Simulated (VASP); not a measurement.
# AgAu3 (Pm-3m) in VASP: notebook

AgAu3 is run at these levels: PBEsol; tasks: single point, relaxation of volume and atoms at fixed shape.

Program: VASP 6.6.1. These are calculated values, not measurements. Logs are shortened: lines on timing, memory, paths and dates and some standing lists are left out, and cuts for length are marked.

## Step 1: The cell of the first run

The structure is cubic, space group Pm-3m (No. 221). Conventional cell: a = 4.080 Å, b = 4.080 Å, c = 4.080 Å, α = 90.00°, β = 90.00°, γ = 90.00°. Ag (site symmetry m-3m) has 12 Au at 2.88 Å within 3.8 Å. Au (site symmetry 4/mmm) has 4 Ag at 2.88 Å and 8 Au at 2.88 Å within 3.8 Å.

## Step 2: Single point, PBEsol

INCAR reads:

```
SYSTEM = AgAu3
  PREC = Accurate
  ENCUT = 520
  EDIFF = 1E-6
  ISMEAR = -1
  SIGMA = 0.05
  LREAL = .FALSE.
  LASPH = .TRUE.
  NELM = 80
  ALGO = Normal
  ISIF = 2
  LWAVE = .FALSE.
  LCHARG = .FALSE.
  GGA = PS
  NBANDS = 30
```

KPOINTS reads:

```
Automatic mesh
0
G
  5 5 5
  0 0 0
```

POSCAR reads:

```
AgAu3
1.0
    4.0795932153      0.0000000000      0.0000000000
    0.0000000000      4.0795932153      0.0000000000
    0.0000000000      0.0000000000      4.0795932153
Ag Au
1 3
Direct
    0.5000000000      0.5000000000      0.5000000000
    0.5000000000      0.0000000000      0.0000000000
    0.0000000000      0.5000000000      0.0000000000
    0.0000000000      0.0000000000      0.5000000000
```

Potentials or basis: VASP PAW PBE potentials, release 64 (Ag, Au).

Started as:

```
$ cat potpaw_PBE.64/Ag/POTCAR potpaw_PBE.64/Au/POTCAR > POTCAR
$ mpirun -np 1 vasp_std > vasp.out
```

OUTCAR:

```text
SYSTEM = AgAu3
   PREC = Accurate
   ENCUT = 520
   EDIFF = 1E-6
   ISMEAR = -1
   LREAL = .FALSE.
   LASPH = .TRUE.
   NELM = 80
   ISIF = 2
   GGA = PS

 ion  position               nearest neighbor table
   1  0.500  0.500  0.500-   2 2.88   3 2.88   4 2.88   2 2.88   3 2.88   2 2.88   4 2.88   2 2.88
                             3 2.88   4 2.88   3 2.88   4 2.88
   2  0.500  0.000  0.000-   1 2.88   3 2.88   4 2.88   1 2.88   4 2.88   1 2.88   3 2.88   1 2.88
                             3 2.88   4 2.88   4 2.88   3 2.88
   3  0.000  0.500  0.000-   1 2.88   2 2.88   4 2.88   1 2.88   4 2.88   2 2.88   4 2.88   4 2.88
                             1 2.88   2 2.88   1 2.88   2 2.88
   4  0.000  0.000  0.500-   1 2.88   2 2.88   3 2.88   2 2.88   3 2.88   1 2.88   3 2.88   3 2.88
                             1 2.88   2 2.88   2 2.88   1 2.88

  LATTYP: Found a simple cubic cell.
 ALAT       =     4.0795932153

  Lattice vectors:

 A1 = (   4.0795932153,   0.0000000000,   0.0000000000)
 A2 = (   0.0000000000,   4.0795932153,   0.0000000000)
 A3 = (   0.0000000000,   0.0000000000,   4.0795932153)

Analysis of symmetry for initial positions (statically):
=====================================================================
 Subroutine PRICEL returns:
 Original cell was already a primitive cell.

 Routine SETGRP: Setting up the symmetry group for a
 simple cubic supercell.

 Subroutine GETGRP returns: Found 48 space group operations
 (whereof 48 operations were pure point group operations)
 out of a pool of 48 trial point group operations.

The static configuration has the point symmetry O_h .

Analysis of symmetry for dynamics (positions and initial velocities):
=====================================================================
 Subroutine PRICEL returns:
 Original cell was already a primitive cell.

 Routine SETGRP: Setting up the symmetry group for a
 simple cubic supercell.

 Subroutine GETGRP returns: Found 48 space group operations
 (whereof 48 operations were pure point group operations)
 out of a pool of 48 trial point group operations.

The dynamic configuration has the point symmetry O_h .

 Subroutine INISYM returns: Found 48 space group operations
 (whereof 48 operations are pure point group operations),
 and found     1 'primitive' translations

----------------------------------------------------------------------------------------

                                     Primitive cell

  volume of cell :      67.8970

  direct lattice vectors                    reciprocal lattice vectors
     4.079593215  0.000000000  0.000000000     0.245122478  0.000000000  0.000000000
     0.000000000  4.079593215  0.000000000     0.000000000  0.245122478  0.000000000
     0.000000000  0.000000000  4.079593215     0.000000000  0.000000000  0.245122478

  length of vectors
     4.079593215  4.079593215  4.079593215     0.245122478  0.245122478  0.245122478

  position of ions in fractional coordinates (direct lattice)
     0.500000000  0.500000000  0.500000000
     0.500000000  0.000000000  0.000000000
     0.000000000  0.500000000  0.000000000
     0.000000000  0.000000000  0.500000000

  ion indices of the primitive-cell ions
   primitive index   ion index
                 1           1
                 2           2
                 3           3
                 4           4

----------------------------------------------------------------------------------------

 KPOINTS: Automatic mesh

Automatic generation of k-mesh.
 Grid dimensions read from file:
 generate k-points for:    5    5    5

 Generating k-lattice:

  Cartesian coordinates                     Fractional coordinates (reciprocal lattice)
     0.049024496  0.000000000  0.000000000     0.200000000  0.000000000  0.000000000
     0.000000000  0.049024496  0.000000000     0.000000000  0.200000000  0.000000000
     0.000000000  0.000000000  0.049024496     0.000000000  0.000000000  0.200000000

  Length of vectors
     0.049024496  0.049024496  0.049024496

  Shift w.r.t. Gamma in fractional coordinates (k-lattice)
     0.000000000  0.000000000  0.000000000

 Subroutine IBZKPT returns following result:
 ===========================================

 Found     10 irreducible k-points:

 Following reciprocal coordinates:
            Coordinates               Weight
  0.000000  0.000000  0.000000      1.000000
  0.200000  0.000000  0.000000      6.000000
  0.400000  0.000000  0.000000      6.000000
  0.200000  0.200000  0.000000     12.000000
  0.400000  0.200000  0.000000     24.000000
  0.400000  0.400000  0.000000     12.000000
  0.200000  0.200000  0.200000      8.000000
  0.400000  0.200000  0.200000     24.000000
  0.400000  0.400000  0.200000     24.000000
  0.400000  0.400000  0.400000      8.000000
   k-points           NKPTS =     10   k-points in BZ     NKDIM =     10   number of bands    NBANDS=     30
   number of dos      NEDOS =    301   number of ions     NIONS =      4
   total plane-waves  NPLWV =  27000
   dimension x,y,z NGX =    30 NGY =   30 NGZ =   30
   dimension x,y,z NGXF=    60 NGYF=   60 NGZF=   60
   ions per type =               1   3
   NGX,Y,Z   is equivalent  to a cutoff of  12.23, 12.23, 12.23 a.u.
   NGXF,Y,Z  is equivalent  to a cutoff of  24.45, 24.45, 24.45 a.u.
 SYSTEM =  AgAu3
   PREC   = accura    normal or accurate (medium, high low for compatibility)
   ISTART =      0    job   : 0-new  1-cont  2-samecut
   ICHARG =      2    charge: 1-file 2-atom 10-const
   ISPIN  =      1    spin polarized calculation?
   LNONCOLLINEAR =      F non collinear calculations
   LSORBIT =      F    spin-orbit coupling
   LASPH  =      T    aspherical Exc in radial PAW
   ENCUT  =  520.0 eV  38.22 Ry    6.18 a.u.   7.59  7.59  7.59*2*pi/ulx,y,z
   NELM   =     80;   NELMIN=  2; NELMDL= -5     # of ELM steps
   EDIFF  = 0.1E-05   stopping-criterion for ELM
   LREAL  =      F    real-space projection
   EDIFFG = 0.1E-04   stopping-criterion for IOM
   NSW    =      0    number of steps for IOM
   IBRION =     -1    ionic relax: 0-MD 1-quasi-New 2-CG
   NFREE  =      0    steps in history (QN), initial steepest desc. (CG)
   ISIF   =      2    stress and relaxation
   ISYM   =      2    0-nonsym 1-usesym 2-fastsym
   POTIM  = 0.5000    time-step for ionic-motion
   TEBEG  =    0.0;   TEEND  =   0.0 temperature during run
   PSTRESS=    0.0 pullay stress
   NELECT =      44.0000    total number of electrons
   NUPDOWN=      -1.0000    fix difference up-down
   EMIN   =  10.00;   EMAX   =-10.00  energy-range for DOS
   EFERMI =   0.00;   METHOD = LEGACY
   ISMEAR =    -1;   SIGMA  =   0.05  broadening in eV -4-tet -1-fermi 0-gaus
   EFERMI_NEDOS =   21; number of points for ismear=-14 and -15
   IALGO  =     38    algorithm
   IMIX   =      4    mixing-type and parameters
     AMIX     =   0.40;   BMIX     =  1.00
     AMIX_MAG =   1.60;   BMIX_MAG =  1.00
  volume/ion in A,a.u.               =      16.97       114.55
  Fermi-wavevector in a.u.,A,eV,Ry     =   1.416692  2.677160 27.307125  2.007017
  Thomas-Fermi vector in A             =   2.538000
   LORBIT       =      0    0 simple, 1 ext, 2 COOP (PROOUT), +10 PAW based schemes
   GGA     = PS    functional components
   LHFCALC =     F    Hartree Fock is set to
   AEXX    =    0.0000 exact exchange contribution
   IVDW    =     0    specifies the selected vdW correction
   LEPSILON=     F    determine dielectric tensor
   LRPA    =     F    only Hartree local field effects (RPA)
 non-spin polarized calculation
  energy-cutoff  :      520.00
  volume of cell :       67.90
 maximum number of plane-waves:      1845
 NGX is ok and might be reduce to    30
   NGX = 15   NGY = 15   NGZ = 15

 number of electron      43.9999986 magnetization

 Free energy of the ion-electron system (eV)
  ---------------------------------------------------
  ext. energy  EPLUGINS =         0.00000000
  ---------------------------------------------------
  free energy    TOTEN  =       -15.14335301 eV

  energy without entropy =      -15.11955054  energy(sigma->0) =      -15.13145178

 E-fermi :   8.9775     XC(G=0): -12.7905

 val. band max:        8.9455105186   @ k =   0.4000   0.4000   0.2000
 cond. band min:       9.0128893358   @ k =   0.4000   0.4000   0.4000
 fundamental gap:      0.0673788172
 Fermi energy:         8.9775302139

 k-point     1 :       0.0000    0.0000    0.0000
  band No.  band energies     occupation
      1      -0.4261      2.00000
      2       2.1437      2.00000
      3       2.1832      2.00000
      4       2.1832      2.00000
      5       2.4383      2.00000
      6       2.4383      2.00000
[... 22 lines left out ...]
     29      19.1588      0.00000
     30      19.1588      0.00000

 k-point     2 :       0.2000    0.0000    0.0000
  band No.  band energies     occupation
      1       0.0215      2.00000
      2       2.3202      2.00000
      3       2.4232      2.00000
      4       2.4752      2.00000
      5       2.5971      2.00000
      6       2.6839      2.00000
[... 22 lines left out ...]
     29      18.4390      0.00000
     30      18.5687      0.00000

 k-point     3 :       0.4000    0.0000    0.0000
  band No.  band energies     occupation
      1       1.1916      2.00000
      2       2.4147      2.00000
      3       2.9928      2.00000
      4       3.0298      2.00000
      5       3.1027      2.00000
      6       3.4123      2.00000
[... 22 lines left out ...]
     29      17.9021      0.00000
     30      18.6272      0.00000

 k-point     4 :       0.2000    0.2000    0.0000
  band No.  band energies     occupation
      1       0.4401      2.00000
      2       2.5798      2.00000
      3       2.5992      2.00000
      4       2.6297      2.00000
      5       2.8116      2.00000
      6       2.8371      2.00000
[... 154 lines left out ...]
     29      19.7585      0.00000
     30      19.8439      0.00000

 k-point     9 :       0.4000    0.4000    0.2000
  band No.  band energies     occupation
      1       2.0809      2.00000
      2       2.5563      2.00000
      3       2.6873      2.00000
      4       2.8989      2.00000
      5       3.9148      2.00000
      6       4.0378      2.00000
[... 22 lines left out ...]
     29      20.7262      0.00000
     30      22.2176      0.00000

 k-point    10 :       0.4000    0.4000    0.4000
  band No.  band energies     occupation
      1       1.8998      2.00000
      2       2.1298      2.00000
      3       2.1298      2.00000
      4       2.4452      2.00000
      5       4.1984      2.00000
      6       4.1984      2.00000
[... 22 lines left out ...]
     29      23.3916      0.00000
     30      23.5013      0.00000

------------------------ aborting loop because EDIFF is reached ----------------------------------------

  FORCE on cell =-STRESS in cart. coord.  units (eV):
  Direction    XX          YY          ZZ          XY          YZ          ZX
  --------------------------------------------------------------------------------------
  -------------------------------------------------------------------------------------
  Total       -0.0895183     -0.0895183     -0.0895183     -0.0000000      0.0000000      0.0000000
  in kB       -2.1123791     -2.1123791     -2.1123791     -0.0000000      0.0000000      0.0000000
  external PRESSURE =      -2.1123791 kB  Pullay stress =       0.0000000 kB

 VOLUME and BASIS-vectors are now :
 -----------------------------------------------------------------------------
  energy-cutoff  :      520.00
  volume of cell :       67.90
      direct lattice vectors                 reciprocal lattice vectors
     4.079593215  0.000000000  0.000000000     0.245122478  0.000000000  0.000000000
     0.000000000  4.079593215  0.000000000     0.000000000  0.245122478  0.000000000
     0.000000000  0.000000000  4.079593215     0.000000000  0.000000000  0.245122478

 POSITION                                       TOTAL-FORCE (eV/Angst)
 -----------------------------------------------------------------------------------
      2.03980      2.03980      2.03980         0.000000      0.000000      0.000000
      2.03980      0.00000      0.00000         0.000000      0.000000      0.000000
      0.00000      2.03980      0.00000         0.000000      0.000000      0.000000
      0.00000      0.00000      2.03980         0.000000      0.000000      0.000000
 -----------------------------------------------------------------------------------
    total drift:                                0.000000     -0.000000      0.000000

  FREE ENERGIE OF THE ION-ELECTRON SYSTEM (eV)
  ---------------------------------------------------
  free  energy   TOTEN  =       -15.1433530099 eV

  energy  without entropy=      -15.1195505439  energy(sigma->0) =      -15.13145178
```

It took 24 s on 1 thread of Intel Xeon 8259CL, shared host; peak memory 0.17 GiB.

What came out:

```yaml
Free_energy: -15.1434 eV
Pressure: -0.2 GPa
Band_gap_on_the_k_mesh: zero (band 22 reaches 10.17 eV, above the bottom of band 23 at 8.89 eV)
```

Caveat: the PAW data sets were made with another functional, which shifts forces and pressure a little; spin-orbit coupling is left out, which moves the levels of the heavy elements.

## Step 3: Relaxation of volume and atoms at fixed shape, PBEsol

This run uses another cell than the first one, of 17.50 Å³/atom, 1.031 times its volume.

INCAR reads:

```
SYSTEM = AgAu3
  PREC = Accurate
  ENCUT = 600
  EDIFF = 1E-6
  ISMEAR = -1
  SIGMA = 0.05
  LREAL = .FALSE.
  LASPH = .TRUE.
  NELM = 100
  ALGO = Normal
  ISIF = 8
  LWAVE = .FALSE.
  LCHARG = .FALSE.
  GGA = PS
  IBRION = 2
  NSW = 80
  EDIFFG = -0.03
```

KPOINTS is that of step 2.

POSCAR reads:

```
AgAu3
1.0
    4.1216300000      0.0000000000      0.0000000000
    0.0000000000      4.1216300000      0.0000000000
    0.0000000000      0.0000000000      4.1216300000
Ag Au
1 3
Direct
    0.5000000000      0.5000000000      0.5000000000
    0.5000000000      0.0000000000      0.0000000000
    0.0000000000      0.5000000000      0.0000000000
    0.0000000000      0.0000000000      0.5000000000
```

Potentials or basis: VASP PAW PBE potentials, release 64 (Ag, Au).

Started as:

```
$ cat potpaw_PBE.64/Ag/POTCAR potpaw_PBE.64/Au/POTCAR > POTCAR
$ mpirun -np 1 vasp_std > vasp.out
```

OUTCAR:

```text
SYSTEM = AgAu3
   PREC = Accurate
   ENCUT = 600
   EDIFF = 1E-6
   ISMEAR = -1
   LREAL = .FALSE.
   LASPH = .TRUE.
   NELM = 100
   ISIF = 8
   GGA = PS
   IBRION = 2
   NSW = 80
   EDIFFG = -0.03

 ion  position               nearest neighbor table
   1  0.500  0.500  0.500-   2 2.91   3 2.91   4 2.91   2 2.91   3 2.91   2 2.91   4 2.91   2 2.91
                             3 2.91   4 2.91   3 2.91   4 2.91
   2  0.500  0.000  0.000-   1 2.91   3 2.91   4 2.91   1 2.91   4 2.91   1 2.91   3 2.91   1 2.91
                             3 2.91   4 2.91   4 2.91   3 2.91
   3  0.000  0.500  0.000-   1 2.91   2 2.91   4 2.91   1 2.91   4 2.91   2 2.91   4 2.91   4 2.91
                             1 2.91   2 2.91   1 2.91   2 2.91
   4  0.000  0.000  0.500-   1 2.91   2 2.91   3 2.91   2 2.91   3 2.91   1 2.91   3 2.91   3 2.91
                             1 2.91   2 2.91   2 2.91   1 2.91

  LATTYP: Found a simple cubic cell.
 ALAT       =     4.1216300000

  Lattice vectors:

 A1 = (   4.1216300000,   0.0000000000,   0.0000000000)
 A2 = (   0.0000000000,   4.1216300000,   0.0000000000)
 A3 = (   0.0000000000,   0.0000000000,   4.1216300000)

Analysis of symmetry for initial positions (statically):
=====================================================================
 Subroutine PRICEL returns:
 Original cell was already a primitive cell.

 Routine SETGRP: Setting up the symmetry group for a
 simple cubic supercell.
[... 148 lines left out ...]

 number of electron      44.0000000 magnetization

 Free energy of the ion-electron system (eV)
  ---------------------------------------------------
  ext. energy  EPLUGINS =         0.00000000
  ---------------------------------------------------
  free energy    TOTEN  =       -15.11301092 eV

  energy without entropy =      -15.09366844  energy(sigma->0) =      -15.10333968

------------------------ aborting loop because EDIFF is reached ----------------------------------------

  FORCE on cell =-STRESS in cart. coord.  units (eV):
  Direction    XX          YY          ZZ          XY          YZ          ZX
  --------------------------------------------------------------------------------------
  -------------------------------------------------------------------------------------
  Total       -1.9130406     -1.9130406     -1.9130406      0.0000000      0.0000000      0.0000000
  in kB      -43.7751616    -43.7751616    -43.7751616      0.0000000      0.0000000      0.0000000
  external PRESSURE =     -43.7751616 kB  Pullay stress =       0.0000000 kB
[... 63 lines left out ...]
--------------------------------------- Ionic step        3  -------------------------------------------

 number of electron      44.0000005 magnetization

 Free energy of the ion-electron system (eV)
  ---------------------------------------------------
  ext. energy  EPLUGINS =         0.00000000
  ---------------------------------------------------
  free energy    TOTEN  =       -15.14370874 eV

  energy without entropy =      -15.11983120  energy(sigma->0) =      -15.13176997

 E-fermi :   8.9861     XC(G=0): -12.7937

 val. band max:        8.9543756061   @ k =   0.4000   0.4000   0.2000
 cond. band min:       9.0205883325   @ k =   0.4000   0.4000   0.4000
 fundamental gap:      0.0662127265
 Fermi energy:         8.9861483208

 k-point     1 :       0.0000    0.0000    0.0000
  band No.  band energies     occupation
      1      -0.4228      2.00000
      2       2.1474      2.00000
      3       2.1870      2.00000
      4       2.1870      2.00000
      5       2.4422      2.00000
      6       2.4422      2.00000
[... 310 lines left out ...]
  FREE ENERGIE OF THE ION-ELECTRON SYSTEM (eV)
  ---------------------------------------------------
  free  energy   TOTEN  =       -15.1437087412 eV

  energy  without entropy=      -15.1198311987  energy(sigma->0) =      -15.13176997

 reached required accuracy - stopping structural energy minimisation
```

OSZICAR:

```text
N       E                     dE             d eps       ncg     rms          rms(c)
DAV:   1     0.307320097347E+03    0.30732E+03   -0.25446E+04   520   0.186E+03
DAV:   2    -0.837940265909E+01   -0.31570E+03   -0.30776E+03   590   0.373E+02
DAV:   3    -0.164169641371E+02   -0.80376E+01   -0.79613E+01   560   0.592E+01
[... 27 lines left out ...]
DAV:   4    -0.151441545157E+02    0.12665E-02   -0.92457E-03   522   0.101E+00    0.293E-01
DAV:   5    -0.151437069978E+02    0.44752E-03   -0.16518E-03   528   0.563E-01    0.500E-02
DAV:   6    -0.151437146169E+02   -0.76190E-05   -0.43824E-04   542   0.150E-01    0.226E-02
DAV:   7    -0.151437087783E+02    0.58386E-05   -0.31949E-05   524   0.507E-02    0.659E-03
DAV:   8    -0.151437087412E+02    0.37044E-07   -0.16172E-06   282   0.115E-02
   3 F= -.15143709E+02 E0= -.15131770E+02  d E =-.306978E-01
```

It took 74 s on 1 thread of Intel Xeon 8259CL, shared host; peak memory 0.22 GiB.

What came out:

| Property | Result |
| --- | --- |
| Free energy | -15.1437 eV |
| Relaxed volume | 16.97 Å³/atom |
| Relaxed cell | a = 4.079 Å, b = 4.079 Å, c = 4.079 Å, α = 90.00°, β = 90.00°, γ = 90.00° |
| Space group after relaxing (to 0.05 Å) | Pm-3m (No. 221) |
| Energy gained by relaxing | 7.7 meV/atom |
| Ionic steps | 3 |
| Pressure after relaxing | 0.0 GPa |
| Band gap on the k mesh | zero (band 22 reaches 10.18 eV, above the bottom of band 23 at 8.90 eV) |

The path:
```csv
step,energy change (eV),largest force (eV/Å),pressure (GPa),volume (Å³)
1,0.0000,0.0000,-4.38,70.02
2,0.0188,0.0000,6.46,65.28
3,-0.0307,0.0000,-0.04,67.86
```

Final structure:
```yaml
crystal:
  lattice:
    - [4.07886, 0.00000, 0.00000]
    - [0.00000, 4.07886, 0.00000]
    - [0.00000, 0.00000, 4.07886]
  atoms:
    - { symbol: Ag, position: [0.50000, 0.50000, 0.50000] }
    - { symbol: Au, position: [0.50000, 0.00000, 0.00000] }
    - { symbol: Au, position: [0.00000, 0.50000, 0.00000] }
    - { symbol: Au, position: [0.00000, 0.00000, 0.50000] }
```

Levels at points of the mesh, in eV from the Fermi level:
```
           k point  band 20  band 21  band 22  band 23  band 24  band 25
(0.00, 0.00, 0.00)    -1.53    -1.53     1.19     1.19     1.19     5.61
```

Caveat: the PAW data sets were made with another functional, which shifts forces and pressure a little; spin-orbit coupling is left out, which moves the levels of the heavy elements.
